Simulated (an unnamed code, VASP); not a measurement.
# CoP3: VASP beside the unnamed code, part 2 of 2

Wanted: the spread between two codes on one cell, functional and k mesh. The cell is taken from a series of runs on this material, whose earlier steps may have relaxed, scaled, displaced or heated it; both programs get it as it stands.

VASP 6.6.1 and the unnamed code.

So far: Starting point; VASP: relaxation of cell and atoms, PBE.

## Step 3: unnamed code: relaxation of cell and atoms, PBE

Level of this step: the unnamed code beside VASP: Kohn-Sham DFT, plane waves, PBE (unnamed code).

The unnamed code runs on its default PAW (the set named soft_2) files.

The same cell, functional, mesh and smearing now go to the unnamed code, which takes its cutoff from its data sets.

Input file input.yaml:

```yaml
crystal:
  lattice:
    - [-3.8556, 3.8556, 3.8556]
    - [3.8556, -3.8556, 3.8556]
    - [3.8556, 3.8556, -3.8556]
  atoms:
    - { symbol: Co, position: [0.5, 0.5, 0.5] }
    - { symbol: Co, position: [0.0, 0.0, 0.5] }
    - { symbol: Co, position: [0.5, 0.0, 0.0] }
    - { symbol: Co, position: [0.0, 0.5, 0.0] }
    - { symbol: P, position: [0.49408, 0.14513, 0.34895] }
    - { symbol: P, position: [0.79618, 0.14513, 0.65105] }
    - { symbol: P, position: [0.50592, 0.85487, 0.65105] }
    - { symbol: P, position: [0.20382, 0.85487, 0.34895] }
    - { symbol: P, position: [0.34895, 0.49408, 0.14513] }
    - { symbol: P, position: [0.65105, 0.79618, 0.14513] }
    - { symbol: P, position: [0.65105, 0.50592, 0.85487] }
    - { symbol: P, position: [0.34895, 0.20382, 0.85487] }
    - { symbol: P, position: [0.14513, 0.34895, 0.49408] }
    - { symbol: P, position: [0.14513, 0.65105, 0.79618] }
    - { symbol: P, position: [0.85487, 0.65105, 0.50592] }
    - { symbol: P, position: [0.85487, 0.34895, 0.20382] }
kpoints:
  mp_grid: { grid: [6, 6, 6] }
hamiltonian:
  xc: pbe
scf:
  occupations: { method: gaussian, width: 0.1 }
output:
  forces: true
  stress: true
  eigenvalues: true
relax:
  adjacent_minimum: "off"
  f_tol: 0.005
  max_steps: 60
  cell: { stress_tol: 0.03 }
```

Command:

```bash
> dft run input.yaml --threads 8 --pin off --max-ram 16384MiB --backend cpu --events-out ev --progress --plain --runs-dir out
```

Numbers of over 12 decimals in the logs are rounded to 6 here.

The log of the run:

```text
Engine: dft, aarch64-unknown-linux-gnu
Pseudopotentials: kind: paw
Pseudopotential: Co, paw, valence charge 17, recommended cutoff 420 eV (normal), Co.paw
Pseudopotential: P, paw, valence charge 5, recommended cutoff 420 eV (normal), P.paw
Functional definition: PBE
  parameter kappa = 0.804
  parameter beta = 0.066725
  exchange = pbe_x(kappa = kappa, mu = beta*pi^2/3)
  correlation = pbe_c(beta = beta)
Crystal: 16 atoms, lattice volume = 229.264 Å³
Basis set: ecut = 420 eV, 4537 PW (Γ), exchange–correlation on 90×90×90 points (8 copies of the dense FFT grid, shifted against one another)
Bands: 80, of which v1, the nominal top of the filled ones, is band 64 counted from 1 (63 counted from 0)
Symmetry: 24 space group operations
Space group: Im-3 (ITA 204), of the structure as read, at distance tolerance 6.1e-5 Å
k-points: 18 of 216
Non-local potential: Co, projectors of the file, l = 0: 3, l = 1: 2, l = 2: 3, l = 3: 1
Non-local potential: P, projectors of the file, l = 0: 2, l = 1: 2, l = 2: 2
PAW form: soft (Blöchl's): semilocal exchange-correlation on the pseudo side does not see the compensation charge
PAW one-centre angular grid: Co, 590 points (default); XC on 64 Gauss nodes
PAW one-centre angular grid: P, 110 points (default); XC on 64 Gauss nodes
Initial density: superposition of atomic densities (neutral atoms: chi_scale 0, normalization atom), corrected by the library's trained network
Initial wavefunctions: pseudopotential atomic-orbital guess
Functional: x = pbe(κ = 0.804, μ = 0.219515), c = pbe(β = 0.066725)
SCF iter   1: F=—  HF=-29581.283720 eV  |F-HF|=—  |Δ(HF+E_count)|=         —  Δρ=3.36e-3  dr2=1.98e-2  ethr=1.77e-3  ⟨swp⟩=9.1  Hψ=6813  notcnv=0  defer=3
preconditioner: auto → Resta (q_TF=auto, 2.476 Å⁻¹)  ε∞=10.5  [insulator: Δε(μ)=0.299 eV  Ē_g=7.798 eV  σ=0.100 eV  W_gap=0.93  n_scr=54 (ndim 8)  ℏωp=24.0 eV  f_vac=0.027  D(μ)=0.33/eV (n_scr^D=0)  ε∞_Penn≈10.5]
SCF iter   2: F=—  HF=-29581.280764 eV  |F-HF|=—  |Δ(HF+E_count)|=   2.96e-3  Δρ=2.36e-3  dr2=7.22e-3  ethr=1.55e-5  ⟨swp⟩=2.0  Hψ=2505  notcnv=0  defer=6
SCF iter   3: F=—  HF=-29581.281220 eV  |F-HF|=—  |Δ(HF+E_count)|=   4.56e-4  Δρ=2.71e-3  dr2=1.48e-2  ethr=5.64e-6  ⟨swp⟩=2.0  Hψ=1871  notcnv=0  defer=6
SCF iter   4: F=—  HF=-29581.280826 eV  |F-HF|=—  |Δ(HF+E_count)|=   3.94e-4  Δρ=2.11e-3  dr2=7.42e-3  ethr=5.64e-6  ⟨swp⟩=2.0  Hψ=1900  notcnv=0  defer=6
SCF iter   5: F=—  HF=-29581.280492 eV  |F-HF|=—  |Δ(HF+E_count)|=   3.34e-4  Δρ=1.04e-3  dr2=1.79e-3  ethr=5.64e-6  ⟨swp⟩=1.0  Hψ=1291  notcnv=0  defer=6
SCF iter   6: F=—  HF=-29581.280418 eV  |F-HF|=—  |Δ(HF+E_count)|=   7.46e-5  Δρ=9.90e-5  dr2=1.83e-5  ethr=1.40e-6  ⟨swp⟩=2.1  Hψ=1570  notcnv=0  defer=6
SCF iter   7: F=—  HF=-29581.280220 eV  |F-HF|=—  |Δ(HF+E_count)|=   1.98e-4  Δρ=4.56e-5  dr2=3.38e-6  ethr=1.43e-8  ⟨swp⟩=2.1  Hψ=1983  notcnv=0  defer=6
SCF iter   8: F=—  HF=-29581.280220 eV  |F-HF|=—  |Δ(HF+E_count)|=   4.80e-7  Δρ=5.96e-6  dr2=1.24e-7  ethr=2.64e-9  ⟨swp⟩=2.0  Hψ=1918  notcnv=0  defer=6
SCF iter   9: F=-29581.280220 eV  HF=-29581.280220 eV  |F-HF|=1.52e-8  |Δ(HF+E_count)|=   5.50e-8  Δρ=3.89e-6  dr2=3.80e-8  ethr=7.81e-11  ⟨swp⟩=10.6  Hψ=6734  notcnv=0
SCF 1 converged in 9 iterations: F = -29581.280220 eV  dr2 = 3.80e-8
  greatest PAW one-centre occupation: 1.000 electrons in one spin orbital (limit 2), on the Co atom at site 0 (counted from 0), in its partial waves of l = 0
relax step   1: F+E_penalty+E_count = -29581.28022018 eV  Δ(F+E_penalty+E_count) = +0.000e0 eV  max|allowed force component| = 1.968e-1 eV/Å  Δτ_max = 0.0000 Å  P = +0.907 GPa  Ω = 229.264 Å³  (9 SCF iters, dr2 threshold 1.00e-7 eV, accepted)
Crystal: 16 atoms, lattice volume = 230.021 Å³
Initial density: handed on by an earlier stage of this run
Initial wavefunctions: those handed on with the density
iter 1 solved again at ethr=4.98e-7 eV; its pass at ethr=3.10e-3 eV (dr2=6.38e-4 eV) is discarded
[...]
preconditioner: auto → Resta (q_TF=auto, 2.474 Å⁻¹)  ε∞=10.5  [insulator: Δε(μ)=0.330 eV  Ē_g=7.778 eV  σ=0.100 eV  W_gap=0.93  n_scr=54 (ndim 8)  ℏωp=24.0 eV  f_vac=0.027  D(μ)=0.31/eV (n_scr^D=0)  ε∞_Penn≈10.5]
[...]
SCF iter   4: F=—  HF=-29581.295970 eV  |F-HF|=—  |Δ(HF+E_count)|=   1.34e-4  Δρ=8.89e-5  dr2=2.16e-5  ethr=3.11e-7  ⟨swp⟩=2.0  Hψ=1932  notcnv=0
SCF iter   5: F=—  HF=-29581.295971 eV  |F-HF|=—  |Δ(HF+E_count)|=   3.13e-7  Δρ=3.36e-5  dr2=2.29e-6  ethr=1.68e-8  ⟨swp⟩=2.6  Hψ=2240  notcnv=0
[...]
SCF iter   2: F=—  HF=-29581.300039 eV  |F-HF|=—  |Δ(HF+E_count)|=   5.59e-5  Δρ=6.50e-5  dr2=2.25e-6  ethr=5.21e-10  ⟨swp⟩=4.0  Hψ=3966  notcnv=0
SCF iter   3: F=—  HF=-29581.300089 eV  |F-HF|=—  |Δ(HF+E_count)|=   4.97e-5  Δρ=5.67e-5  dr2=4.18e-6  ethr=5.21e-10  ⟨swp⟩=2.0  Hψ=2600  notcnv=0
SCF iter   4: F=—  HF=-29581.300112 eV  |F-HF|=—  |Δ(HF+E_count)|=   2.30e-5  Δρ=3.35e-6  dr2=3.43e-8  ethr=5.21e-10  ⟨swp⟩=2.0  Hψ=2003  notcnv=0
SCF iter   5: F=—  HF=-29581.300112 eV  |F-HF|=—  |Δ(HF+E_count)|=   1.23e-7  Δρ=3.42e-6  dr2=2.99e-8  ethr=2.68e-11  ⟨swp⟩=2.0  Hψ=1987  notcnv=0
SCF iter   6: F=—  HF=-29581.300112 eV  |F-HF|=—  |Δ(HF+E_count)|=   2.57e-8  Δρ=1.36e-6  dr2=3.61e-9  ethr=2.34e-11  ⟨swp⟩=2.0  Hψ=2273  notcnv=0
SCF iter   7: F=—  HF=-29581.300112 eV  |F-HF|=—  |Δ(HF+E_count)|=   1.94e-9  Δρ=1.89e-6  dr2=6.26e-9  ethr=2.82e-12  ⟨swp⟩=2.1  Hψ=1978  notcnv=0
SCF iter   8: F=—  HF=-29581.300112 eV  |F-HF|=—  |Δ(HF+E_count)|=  8.73e-11  Δρ=1.64e-7  dr2=5.86e-11  ethr=1.00e-12  ⟨swp⟩=5.4  Hψ=7221  notcnv=0
SCF iter   9: F=-29581.300112 eV  HF=-29581.300112 eV  |F-HF|=4.00e-11  |Δ(HF+E_count)|=  2.18e-11  Δρ=1.30e-7  dr2=3.16e-11  ethr=1.00e-12  ⟨swp⟩=4.0  Hψ=4334  notcnv=0
SCF 4 converged in 9 iterations: F = -29581.300112 eV  dr2 = 3.16e-11
relax step   4: F+E_penalty+E_count = -29581.30011194 eV  Δ(F+E_penalty+E_count) = -4.446e-4 eV  max|allowed force component| = 4.652e-3 eV/Å  Δτ_max = 0.0000 Å  P = -0.025 GPa  Ω = 230.391 Å³  stress off target by 2.46e-2 GPa  SCF on the basis re-selected at this cell (its energy is not comparable with the rows above)  (9 SCF iters)
basis re-selected at this cell: Δ(F+E_penalty+E_count) = -4.446e-4 eV, ΔP = +0.004 GPa vs the last step (what re-selecting the basis moved, of the pressure what is left beyond the Pulay correction that the steps carried, after the strain that the cell walked since its last selection, with what the two solves' SCF thresholds leave and, on support functions, any second-order correction that the steps lacked; it is no m [...]
SCF converged after 9 iterations
Free energy (F): -29581.300112 eV
Harris-Foulkes:  -29581.300112 eV  (|F-HF|=4.00e-11)
Internal energy: -29581.298581 eV  (E = F + TS)
E sigma→0 (E₀):  -29581.299346 eV
Entropy (-TS):   -0.001531 eV (-0.096 meV/atom)
Fermi energy:    11.727780 eV
--- Per-component energies (eV) ---
  E_band       = -1211.267620
  E_kinetic    = 2694.103256
  E_local      = -18059.301438  (includes V_loc(G=0)·N_el)
  E_nonlocal   = 2195.014216
  E_hartree    = 7780.590638
  E_xc         = -1390.860049
  E_vxc        = -1573.539320  (∫ρ·V_xc dr)
  E_paw        = -12882.026924  (= ΣΔE_a)
  E_vpaw       = -2028.724999  (= ΣTr[D̂ρ^β])
  E_aug_tail   = 0.000333  (compensation charges beyond the density's cutoff)
  E_ewald      = -9918.818614
  E_smearing   = -0.001531  (= −TS)
  E_closure    = 0.000000  (closes the sum)
  Σ components = -29581.300112   (vs F -29581.300112, Δ=0.00e0)
--- Forces (eV/Å), atoms counted from 1 ---
  atom   1  Co     0.00000000    -0.00000000    -0.00000000
  atom   2  Co     0.00000000    -0.00000000    -0.00000000
  atom   3  Co     0.00000000    -0.00000000     0.00000000
  atom   4  Co     0.00000000    -0.00000000    -0.00000000
  atom   5  P      0.00000000    -0.00387658     0.00465218
  atom   6  P     -0.00000000     0.00387658     0.00465218
  atom   7  P     -0.00000000     0.00387658    -0.00465218
  atom   8  P      0.00000000    -0.00387658    -0.00465218
  atom   9  P      0.00465218    -0.00000000    -0.00387658
  atom  10  P      0.00465218    -0.00000000     0.00387658
  atom  11  P     -0.00465218     0.00000000     0.00387658
  atom  12  P     -0.00465218     0.00000000    -0.00387658
  atom  13  P     -0.00387658     0.00465218     0.00000000
  atom  14  P      0.00387658     0.00465218     0.00000000
  atom  15  P      0.00387658    -0.00465218    -0.00000000
  atom  16  P     -0.00387658    -0.00465218    -0.00000000
  max |Σ_I F_I| component: 1.08e-17 eV/Å
--- Stress (GPa, compression-positive) ---
       -0.024650      -0.000000       0.000000
       -0.000000      -0.024650      -0.000000
        0.000000       0.000000      -0.024650
  P = ⅓ Tr σ = -0.0246 GPa (-0.246 kbar)
--- Band table (eV; the first three rows and the last of 18) ---
  k-point 0: bands = [... 60 lower, 10.2323, 10.2323, 10.4351, 11.9417, 11.9417, 12.0914, 12.4919, 12.4919, ... 12 higher]
  k-point 1: bands = [... 60 lower, 9.9855, 10.0443, 10.3721, 11.4699, 11.8707, 12.0442, 12.6825, 12.8086, ... 12 higher]
  k-point 2: bands = [... 60 lower, 10.1313, 10.1793, 10.2128, 10.7659, 11.9026, 12.3174, 12.7675, 12.9515, ... 12 higher]
  k-point 17: bands = [... 60 lower, 9.7049, 9.7049, 9.7049, 9.7084, 11.8877, 11.8877, 11.8877, 12.6226, ... 12 higher]
--- Relaxed structure (3 steps of the walk, 3 accepted, 1 SCFs on fresh bases) ---
  F+E_penalty+E_count = -29581.30011194 eV   max|allowed force component| = 4.652e-3 eV/Å   (the final SCF, on the basis selected at the relaxed cell)
  cell:  # Å, volume = 230.3914 Å³
    - [-3.861909, 3.861909, 3.861909]
    - [3.861909, -3.861909, 3.861909]
    - [3.861909, 3.861909, -3.861909]
  atoms:
    - { symbol: Co, position: [0.500000, 0.500000, 0.500000] }
    - { symbol: Co, position: [0.0, 0.0, 0.500000] }
    - { symbol: Co, position: [0.500000, 0.0, 0.0] }
    - { symbol: Co, position: [0.0, 0.500000, 0.0] }
    - { symbol: P, position: [0.494120, 0.146174, 0.347946] }
    - { symbol: P, position: [0.798228, 0.146174, 0.652054] }
    - { symbol: P, position: [0.505880, 0.853826, 0.652054] }
    - { symbol: P, position: [0.201772, 0.853826, 0.347946] }
    - { symbol: P, position: [0.347946, 0.494120, 0.146174] }
    - { symbol: P, position: [0.652054, 0.798228, 0.146174] }
    - { symbol: P, position: [0.652054, 0.505880, 0.853826] }
    - { symbol: P, position: [0.347946, 0.201772, 0.853826] }
    - { symbol: P, position: [0.146174, 0.347946, 0.494120] }
    - { symbol: P, position: [0.146174, 0.652054, 0.798228] }
    - { symbol: P, position: [0.853826, 0.652054, 0.505880] }
    - { symbol: P, position: [0.853826, 0.347946, 0.201772] }
```

Elapsed: 19 s, on 8 threads of Arm Neoverse V1, shared host; peak memory 1.3 GiB.

## Step 4: Comparison

Known differences besides the potentials themselves: the data sets hold 128 valence electrons in the unnamed code (on its default PAW (the set named soft_2) files) and 96 in VASP; the cutoff is 420 eV in the unnamed code and 600 eV in VASP; the unnamed code adds a Pulay correction to the stress that steers its cell, VASP none. Total energies have different zeros and are not compared.

Compared:

```tsv
quantity	unnamed code	VASP	difference
volume (Å³)	230.39	229.91	+0.21 %
edge a after relaxation, in the typed setting (Å)	6.689	6.684	+0.07 %
```

## Step 5: Results

```json
{
 "difference in volume (relaxation of cell and atoms, PBE)": "0.21 %"
}
```

In words: The difference in volume is 0.21 % (relaxation of cell and atoms, PBE), within the 1.2 % picked in this series as the mark of a large difference, as far as the stopping tolerances let one tell. The data sets hold unlike numbers of valence electrons (128 in the unnamed code and 96 in VASP), so part of the differences may come from the potentials. How closely two codes agree says nothing of how well the functional describes the real material.

[Lines on the potential files, build, host, timing and source positions are cut from VASP's logs without a mark.]

[Logs are printed without paths, hosts, clocks, repeated set-up lines and the standing remarks that a program may print on its own settings, such as how far it seeks lower states.]

[Hosts, paths, dates, database ids (printed as entryN), source tags and the programs' standing remarks are cut or masked in the printed files.]

[VASP runs that did not converge can be left out without a line of their own.]
